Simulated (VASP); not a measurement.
# MnSb with r2SCAN + rVV10: from relaxation to properties

Aim: relax MnSb, then compute properties on the relaxed cell. The steps: magnetic start: ferromagnetic, magnetic start: antiferromagnetic within the cell, magnetic start: antiferromagnetic, q = (0, 0, 1/2), magnetic start: antiferromagnetic, q = (1/2, 1/2, 1/2), magnetic start: antiferromagnetic, q = (1/2, 1/2, 0), the orders side by side, relaxing cell and atoms (r2SCAN + rVV10), single point with fields (r2SCAN + rVV10), bands along the symmetry lines (r2SCAN + rVV10), total and projected DOS (r2SCAN + rVV10), volume scan with r2SCAN + rVV10, fit for r2SCAN + rVV10 and electric field gradients (r2SCAN + rVV10). The start is a cell from a database of measured crystal structures.

Calculated with VASP 6.6.1; r2SCAN with rVV10, spin-polarised from a ferromagnetic start; plane waves and PAW (Mn_pv, Sb), in the first sound run; inputs show where later runs differ.

The database entry behind the starting cell differs from later determinations by our own check (a about 0.5 % long), so it need not match the best structure at ambient conditions.

## 1. The starting structure

Symmetry: P6_3/mmc, No. 194, hexagonal system. The conventional cell has a = 4.150 Å, b = 4.150 Å, c = 5.780 Å, α = 90.00°, β = 90.00°, γ = 120.00°. Nearest to Mn lie 6 Sb at 2.80 Å and 2 Mn at 2.89 Å. Nearest to Sb lie 6 Mn at 2.80 Å. Farther neighbours are not listed.

## 2. Magnetic start: ferromagnetic

The properties of a magnet depend on its order, so a few collinear patterns are compared first on the cell as listed, beginning with all moments parallel. r2SCAN adds the kinetic-energy density, costs more than a GGA and is run with LASPH. LUSE_VDW switches on a nonlocal correlation term for dispersion.

INCAR

```
SYSTEM = MnSb
PREC = Accurate
ENCUT = 400
EDIFF = 1E-06
NELM = 100
ISMEAR = 0
SIGMA = 0.05
LREAL = .FALSE.
ALGO = Normal
METAGGA = R2SCAN
LUSE_VDW = .TRUE.
IVDW_NL = 2
BPARAM = 11.95
CPARAM = 0.0093
LASPH = .TRUE.
NBANDS = 31
ISPIN = 2
MAGMOM = 4 4 0 0
LMAXMIX = 4
LORBIT = 11
LWAVE = .FALSE.
LCHARG = .FALSE.
KPAR = 8
ISIF = 2
```

POSCAR

```
MnSb
1.0
    4.1500000000      0.0000000000      0.0000000000
   -2.0750000000      3.5940054257      0.0000000000
    0.0000000000      0.0000000000      5.7800000000
Mn Sb
2 2
Direct
    0.0000000000      0.0000000000      0.0000000000
    0.0000000000      0.0000000000      0.5000000000
    0.3333333333      0.6666666667      0.2500000000
    0.6666666667      0.3333333333      0.7500000000
```

KPOINTS

```
Automatic mesh
0
Gamma
6 6 4
0 0 0
```

Potentials, in the order of the species: Mn_pv and Sb (PBE family, release 64).

Command:

```bash
$ mpirun -np 8 vasp_std
```

Output:

```text
[banner, memory and clock lines left out]
running    8 mpi-ranks, on    1 nodes
 distrk:  each k-point on    1 cores,    8 groups
 distr:  one band on    1 cores,    1 groups

 POSCAR found type information on POSCAR MnSb
 POSCAR found :  2 types and       4 ions
|                                                                             |
|           W    W    AA    RRRRR   N    N  II  N    N   GGGG   !!!           |
|           W    W   A  A   R    R  NN   N  II  NN   N  G    G  !!!           |
|           W    W  A    A  R    R  N N  N  II  N N  N  G       !!!           |
|           W WW W  AAAAAA  RRRRR   N  N N  II  N  N N  G  GGG   !            |
|           WW  WW  A    A  R   R   N   NN  II  N   NN  G    G                |
|           W    W  A    A  R    R  N    N  II  N    N   GGGG   !!!           |
|                                                                             |
|     For optimal performance we recommend to set                             |
|       NCORE = 2 up to number-of-cores-per-socket                            |
|     NCORE specifies how many cores store one orbital (NPAR=cpu/NCORE).      |
|     This setting can greatly improve the performance of VASP for DFT.       |
|     The default, NCORE=1 might be grossly inefficient on modern             |
|     multi-core architectures or massively parallel machines. Do your        |
|     Unfortunately you need to use the default for GW and RPA                |
|     calculations (for HF NCORE is supported but not extensively tested      |
|     yet).                                                                   |
|                                                                             |

|                                                                             |
|               ----> ADVICE to this user running VASP <----                  |
|                                                                             |
|     You have switched on vdW-DFT.                                           |
|     This routine was written and supplied by Jiri Klimes. We recommend      |
|     that you carefully read and cite the following publications:            |
|       J. Klimes, D.R. Bowler, A. Michelides                                 |
|          J. Phys.: Cond Matt. 22 022201 (2010)                              |
|       J. Klimes, D.R. Bowler, A. Michelides                                 |
|          Phys. Rev. B. 83, 195131 (2011)                                    |
|     and references therein.                                                 |
|                                                                             |

|                                                                             |
|               ----> ADVICE to this user running VASP <----                  |
|                                                                             |
|     You enforced a specific xc type in the INCAR file but a different       |
|     [... a line on the potential file left out ...]
|     I HOPE YOU KNOW WHAT YOU ARE DOING!                                     |
|                                                                             |

 LDA part: xc-table for (None), standard interpolation
 POSCAR, INCAR and KPOINTS ok, starting setup
 FFT: planning ... GRIDC
 FFT: planning ... GRID_SOFT
 FFT: planning ... GRID
 WAVECAR not read
 entering main loop
       N       E                     dE             d eps       ncg     rms          rms(c)
Total rVV10 correction in eV:      1.0072104    45.3024011
Total rVV10 correction in eV:      1.0072104    45.3024011
Total rVV10 correction in eV:      1.0072104    45.3024011
Total rVV10 correction in eV:      1.0072104    45.3024011
Total rVV10 correction in eV:      1.0072104    45.3024011
Total rVV10 correction in eV:      1.0072104    45.3024011
Total rVV10 correction in eV:      1.0072104    45.3024011
Total rVV10 correction in eV:      1.0072104    45.3024011
DAV:   1     0.228458019512E+03    0.22846E+03   -0.17138E+04  2964   0.998E+02
DAV:   2    -0.736990924230E+02   -0.30216E+03   -0.28987E+03  2835   0.310E+02
DAV:   3    -0.877811012001E+02   -0.14082E+02   -0.13905E+02  3125   0.783E+01
DAV:   4    -0.880014907021E+02   -0.22039E+00   -0.22011E+00  2758   0.992E+00
DAV:   5    -0.880076059440E+02   -0.61152E-02   -0.61152E-02  3097   0.173E+00    0.148E+01
Total rVV10 correction in eV:      0.9691480    45.3024009
Total rVV10 correction in eV:      0.9691480    45.3024009
Total rVV10 correction in eV:      0.9691480    45.3024009
Total rVV10 correction in eV:      0.9691480    45.3024009
Total rVV10 correction in eV:      0.9691480    45.3024009
Total rVV10 correction in eV:      0.9691480    45.3024009
Total rVV10 correction in eV:      0.9691480    45.3024009
Total rVV10 correction in eV:      0.9691480    45.3024009
DAV:   6    -0.823327314210E+02    0.56749E+01   -0.24480E+01  2829   0.519E+01    0.189E+01
Total rVV10 correction in eV:      0.9822289    45.3024011
Total rVV10 correction in eV:      0.9822289    45.3024011
Total rVV10 correction in eV:      0.9822289    45.3024011
Total rVV10 correction in eV:      0.9822289    45.3024011
Total rVV10 correction in eV:      0.9822289    45.3024011
Total rVV10 correction in eV:      0.9822289    45.3024011
Total rVV10 correction in eV:      0.9822289    45.3024011
Total rVV10 correction in eV:      0.9822289    45.3024011
DAV:   7    -0.807731895365E+02    0.15595E+01   -0.48635E+00  2842   0.249E+01    0.613E+00
Total rVV10 correction in eV:      0.9811298    45.3024010
Total rVV10 correction in eV:      0.9811298    45.3024010
Total rVV10 correction in eV:      0.9811298    45.3024010
Total rVV10 correction in eV:      0.9811298    45.3024010
Total rVV10 correction in eV:      0.9811298    45.3024010
Total rVV10 correction in eV:      0.9811298    45.3024010
Total rVV10 correction in eV:      0.9811298    45.3024010
Total rVV10 correction in eV:      0.9811298    45.3024010
DAV:   8    -0.809809233329E+02   -0.20773E+00   -0.35465E-01  2808   0.385E+00    0.377E+00
Total rVV10 correction in eV:      0.9797758    45.3024010
Total rVV10 correction in eV:      0.9797758    45.3024010
Total rVV10 correction in eV:      0.9797758    45.3024010
Total rVV10 correction in eV:      0.9797758    45.3024010
Total rVV10 correction in eV:      0.9797758    45.3024010
Total rVV10 correction in eV:      0.9797758    45.3024010
Total rVV10 correction in eV:      0.9797758    45.3024010
Total rVV10 correction in eV:      0.9797758    45.3024010
DAV:   9    -0.809596687768E+02    0.21255E-01   -0.16993E-01  2703   0.302E+00    0.191E+00
Total rVV10 correction in eV:      0.9799416    45.3024009
Total rVV10 correction in eV:      0.9799416    45.3024009
Total rVV10 correction in eV:      0.9799416    45.3024009
Total rVV10 correction in eV:      0.9799416    45.3024009
Total rVV10 correction in eV:      0.9799416    45.3024009
Total rVV10 correction in eV:      0.9799416    45.3024009
Total rVV10 correction in eV:      0.9799416    45.3024009
Total rVV10 correction in eV:      0.9799416    45.3024009
DAV:  10    -0.809966717767E+02   -0.37003E-01   -0.32085E-02  2730   0.145E+00    0.958E-01
Total rVV10 correction in eV:      0.9798926    45.3024009
Total rVV10 correction in eV:      0.9798926    45.3024009
Total rVV10 correction in eV:      0.9798926    45.3024009
Total rVV10 correction in eV:      0.9798926    45.3024009
Total rVV10 correction in eV:      0.9798926    45.3024009
Total rVV10 correction in eV:      0.9798926    45.3024009
Total rVV10 correction in eV:      0.9798926    45.3024009
Total rVV10 correction in eV:      0.9798926    45.3024009
DAV:  11    -0.810050935557E+02   -0.84218E-02   -0.13117E-02  2909   0.832E-01    0.168E-01
Total rVV10 correction in eV:      0.9799517    45.3024009
Total rVV10 correction in eV:      0.9799517    45.3024009
Total rVV10 correction in eV:      0.9799517    45.3024009
Total rVV10 correction in eV:      0.9799517    45.3024009
Total rVV10 correction in eV:      0.9799517    45.3024009
Total rVV10 correction in eV:      0.9799517    45.3024009
Total rVV10 correction in eV:      0.9799517    45.3024009
Total rVV10 correction in eV:      0.9799517    45.3024009
DAV:  12    -0.810055113541E+02   -0.41780E-03   -0.11941E-03  2744   0.193E-01    0.828E-02
Total rVV10 correction in eV:      0.9800357    45.3024009
Total rVV10 correction in eV:      0.9800357    45.3024009
Total rVV10 correction in eV:      0.9800357    45.3024009
Total rVV10 correction in eV:      0.9800357    45.3024009
Total rVV10 correction in eV:      0.9800357    45.3024009
Total rVV10 correction in eV:      0.9800357    45.3024009
Total rVV10 correction in eV:      0.9800357    45.3024009
Total rVV10 correction in eV:      0.9800357    45.3024009
DAV:  13    -0.810055133030E+02   -0.19488E-05   -0.71642E-05  3020   0.516E-02    0.475E-02
Total rVV10 correction in eV:      0.9801097    45.3024009
Total rVV10 correction in eV:      0.9801097    45.3024009
Total rVV10 correction in eV:      0.9801097    45.3024009
Total rVV10 correction in eV:      0.9801097    45.3024009
Total rVV10 correction in eV:      0.9801097    45.3024009
Total rVV10 correction in eV:      0.9801097    45.3024009
Total rVV10 correction in eV:      0.9801097    45.3024009
Total rVV10 correction in eV:      0.9801097    45.3024009
DAV:  14    -0.810056047300E+02   -0.91427E-04   -0.49025E-05  2730   0.505E-02    0.234E-02
Total rVV10 correction in eV:      0.9801541    45.3024009
Total rVV10 correction in eV:      0.9801541    45.3024009
Total rVV10 correction in eV:      0.9801541    45.3024009
Total rVV10 correction in eV:      0.9801541    45.3024009
Total rVV10 correction in eV:      0.9801541    45.3024009
Total rVV10 correction in eV:      0.9801541    45.3024009
Total rVV10 correction in eV:      0.9801541    45.3024009
Total rVV10 correction in eV:      0.9801541    45.3024009
DAV:  15    -0.810056089698E+02   -0.42398E-05   -0.58453E-06  2814   0.164E-02    0.561E-03
Total rVV10 correction in eV:      0.9801606    45.3024009
Total rVV10 correction in eV:      0.9801606    45.3024009
Total rVV10 correction in eV:      0.9801606    45.3024009
Total rVV10 correction in eV:      0.9801606    45.3024009
Total rVV10 correction in eV:      0.9801606    45.3024009
Total rVV10 correction in eV:      0.9801606    45.3024009
Total rVV10 correction in eV:      0.9801606    45.3024009
Total rVV10 correction in eV:      0.9801606    45.3024009
DAV:  16    -0.810056051298E+02    0.38400E-05   -0.40781E-07  1400   0.436E-03    0.396E-03
Total rVV10 correction in eV:      0.9801674    45.3024009
Total rVV10 correction in eV:      0.9801674    45.3024009
Total rVV10 correction in eV:      0.9801674    45.3024009
Total rVV10 correction in eV:      0.9801674    45.3024009
Total rVV10 correction in eV:      0.9801674    45.3024009
Total rVV10 correction in eV:      0.9801674    45.3024009
Total rVV10 correction in eV:      0.9801674    45.3024009
Total rVV10 correction in eV:      0.9801674    45.3024009
DAV:  17    -0.810056046620E+02    0.46788E-06   -0.14563E-07  1316   0.243E-03
Total rVV10 correction in eV:      0.9801689    45.3024009
Total rVV10 correction in eV:      0.9801689    45.3024009
Total rVV10 correction in eV:      0.9801689    45.3024009
Total rVV10 correction in eV:      0.9801689    45.3024009
Total rVV10 correction in eV:      0.9801689    45.3024009
Total rVV10 correction in eV:      0.9801689    45.3024009
Total rVV10 correction in eV:      0.9801689    45.3024009
Total rVV10 correction in eV:      0.9801689    45.3024009
Total rVV10 correction in eV:      0.9801697    45.3024009
Total rVV10 correction in eV:      0.9801697    45.3024009
Total rVV10 correction in eV:      0.9801697    45.3024009
Total rVV10 correction in eV:      0.9801697    45.3024009
Total rVV10 correction in eV:      0.9801697    45.3024009
Total rVV10 correction in eV:      0.9801697    45.3024009
Total rVV10 correction in eV:      0.9801697    45.3024009
Total rVV10 correction in eV:      0.9801697    45.3024009
   1 F= -.81005605E+02 E0= -.81005013E+02  d E =-.118268E-02  mag=     7.3194
```

It took 2.8 min on 8 MPI ranks of Intel Xeon Platinum 8175M at 2.50GHz (Skylake/Cascade Lake), shared host; peak memory 3.1 GiB.

The logs omit lines about the potential files and the build; timing stands in the text.

Parts of OUTCAR (step 2):

```text
ion  position               nearest neighbor table
   1  0.000  0.000  0.000-   3 2.80   4 2.80   3 2.80   4 2.80   4 2.80   3 2.80   2 2.89   2 2.89

  LATTYP: Found a hexagonal cell.
 ALAT       =     4.1500000000
 C/A-ratio  =     1.3927710843

 Subroutine GETGRP returns: Found 24 space group operations
 (whereof 12 operations were pure point group operations)

The static configuration has the point symmetry D_3d.
 The point group associated with its full space group is D_6h.

 Found     21 irreducible k-points:

   k-points           NKPTS =     21   k-points in BZ     NKDIM =     21   number of bands    NBANDS=     31

   dimension x,y,z NGX =    28 NGY =   28 NGZ =   40
   dimension x,y,z NGXF=    56 NGYF=   56 NGZF=   80

   ENCUT  =  400.0 eV  29.40 Ry    5.42 a.u.   6.77  6.77  9.43*2*pi/ulx,y,z

   NELECT =      36.0000    total number of electrons

 k-points in reciprocal lattice and weights: Automatic mesh
   0.00000000  0.00000000  0.00000000       0.007
   0.16666667  0.00000000  0.00000000       0.042
   0.33333333  0.00000000  0.00000000       0.042
   0.50000000  0.00000000  0.00000000       0.021
   0.16666667  0.16666667  0.00000000       0.042
   0.33333333  0.16666667  0.00000000       0.083
   0.33333333  0.33333333  0.00000000       0.014
   0.00000000  0.00000000  0.25000000       0.014
   0.16666667  0.00000000  0.25000000       0.083
[...]
0.33333333  0.16666667  0.50000000       0.083
   0.33333333  0.33333333  0.50000000       0.014

 average (electrostatic) potential at core
       1 -72.6280       2 -72.6280       3 -89.8430       4 -89.8430

 E-fermi :   7.8353

 spin component 1
 k-point     1 :       0.0000    0.0000    0.0000
  band No.  band energies     occupation
    ...
     15       4.2313      1.00000
     16       4.2315      1.00000
     17       4.9068      1.00000
     18       4.9068      1.00000
     19       6.2793      1.00000
     20       8.1335      0.00000
     21       8.1335      0.00000
     22       9.7188      0.00000
     23       9.7188      0.00000
     24      10.5043      0.00000
    ...

 k-point     2 :       0.1667    0.0000    0.0000
  band No.  band energies     occupation
    ...
     17       4.8618      1.00000
     18       4.9054      1.00000
     19       6.2098      1.00000
     20       6.2320      1.00000
     21       7.2161      1.00000
     22       8.5336      0.00000
     23      10.2225      0.00000
     24      10.2324      0.00000
     25      12.0443      0.00000
     26      12.9735      0.00000
    ...

 k-point     3 :       0.3333    0.0000    0.0000
  band No.  band energies     occupation
    ...
     18       4.7975      1.00000
     19       4.9026      1.00000
     20       5.8782      1.00000
     21       5.9720      1.00000
     22       7.0222      1.00000
     23       8.7889      0.00000
     24      10.5577      0.00000
     25      11.3559      0.00000
     26      12.6341      0.00000
     27      12.6835      0.00000
    ...

 k-point     4 :       0.5000    0.0000    0.0000
  band No.  band energies     occupation
    ...
     18       4.7589      1.00000
     19       4.9013      1.00000
     20       4.9483      1.00000
     21       5.2940      1.00000
     22       6.1881      1.00000
     23       7.9470      0.00079
     24      10.6262      0.00000
     25      11.1075      0.00000
     26      12.2158      0.00000
     27      12.5269      0.00000
    ...

 k-point     5 :       0.1667    0.1667    0.0000
  band No.  band energies     occupation
    ...
     17       4.8163      1.00000
     18       4.8994      1.00000
     19       4.9281      1.00000
     20       5.8107      1.00000
     21       6.0663      1.00000
     22       8.7512      0.00000
     23       8.8869      0.00000
     24       9.3884      0.00000
     25      11.4321      0.00000
     26      12.8219      0.00000
    ...

 k-point     6 :       0.3333    0.1667    0.0000
  band No.  band energies     occupation
    ...
     18       4.7891      1.00000
     19       4.8995      1.00000
     20       5.0141      1.00000
     21       5.7030      1.00000
     22       7.1800      1.00000
     23       7.9627      0.00016
     24       8.8636      0.00000
     25      10.4672      0.00000
     26      12.3858      0.00000
     27      14.4183      0.00000
    ...

  Total       -0.7908840     -0.7908840     -1.0642797      0.0000000     -0.0000000      0.0000000
  in kB      -14.6983536    -14.6983536    -19.7793362      0.0000000     -0.0000000      0.0000000
  external PRESSURE =     -16.3920145 kB  Pullay stress =       0.0000000 kB

  energy-cutoff  :      400.00
  volume of cell :       86.21
      direct lattice vectors                 reciprocal lattice vectors
     4.150000000  0.000000000  0.000000000     0.240963855  0.139120547  0.000000000
    -2.075000000  3.594005426  0.000000000     0.000000000  0.278241094  0.000000000
     0.000000000  0.000000000  5.780000000     0.000000000  0.000000000  0.173010381

 POSITION                                       TOTAL-FORCE (eV/Angst)
 -----------------------------------------------------------------------------------
      0.00000      0.00000      0.00000        -0.000000      0.000000      0.000000
      0.00000      0.00000      2.89000        -0.000000      0.000000      0.000000
     -0.00000      2.39600      1.44500        -0.000000      0.000000     -0.000000
      2.07500      1.19800      4.33500         0.000000     -0.000000      0.000000
 -----------------------------------------------------------------------------------
    total drift:                               -0.000000      0.000000     -0.000000

  FREE ENERGIE OF THE ION-ELECTRON SYSTEM (eV)
  ---------------------------------------------------
  free  energy   TOTEN  =       -81.0056046620 eV

  energy  without entropy=      -81.0044219814  energy(sigma->0) =      -81.00501332

 total charge
# of ion       s       p       d       tot
------------------------------------------
    1        0.291   6.223   4.973  11.486
    2        0.291   6.223   4.973  11.486
    3        1.125   1.309   0.039   2.473
    4        1.125   1.309   0.039   2.473
--------------------------------------------------
tot          2.831  15.064  10.024  27.918

 magnetization (x)
# of ion       s       p       d       tot
------------------------------------------
    1        0.040   0.034   3.729   3.803
    2        0.040   0.034   3.729   3.803
    3        0.012  -0.203   0.004  -0.187
    4        0.012  -0.203   0.004  -0.187
--------------------------------------------------
tot          0.102  -0.338   7.467   7.231

[... 6 further parts left out ...]
```

The k-mesh is coarse for a metal. The PAW data sets were made with PBE, which is usual practice but a small mismatch for other functionals.

This step gave:

| Property | Result |
| --- | --- |
| SCF cycles | 17 |
| electrons | 36 |
| bands | 31 |
| irreducible k-points | 21 |
| symmetry operations | 24 |
| free energy (TOTEN) | -81.0056 eV |
| energy at zero smearing | -81.0050 eV |
| Fermi energy | 7.835 eV |
| pressure | -1.639 GPa |
| moment of the cell, from the last line of the log | 7.319 μB |
| metallic, judged on the points sampled | yes |

Spin moment in the PAW sphere by atom:

```
atom  spin moment in the PAW sphere (μB)
 Mn1                                3.80
 Mn2                                3.80
 Sb3                               -0.19
 Sb4                               -0.19
```

The run ends ferromagnetic with a largest moment of 3.80 μB, and the mesh shows no gap.

(Part 1 of 13 ends here.)

[Lines on the potential files, build, host, timing and source positions are cut from VASP's logs without a mark.]

[Logs are printed without paths, hosts, clocks, repeated set-up lines and the standing remarks that a program may print on its own settings, such as how far it seeks lower states.]

[Hosts, paths, dates, database ids (printed as entryN), source tags and the programs' standing remarks are cut or masked in the printed files.]

[A measured line is paired with the nearest computed mode of its activity, which favours agreement.]

[In band tables of VASP the shares of atoms and orbitals are scaled to a sum of 1 inside the atoms' spheres.]
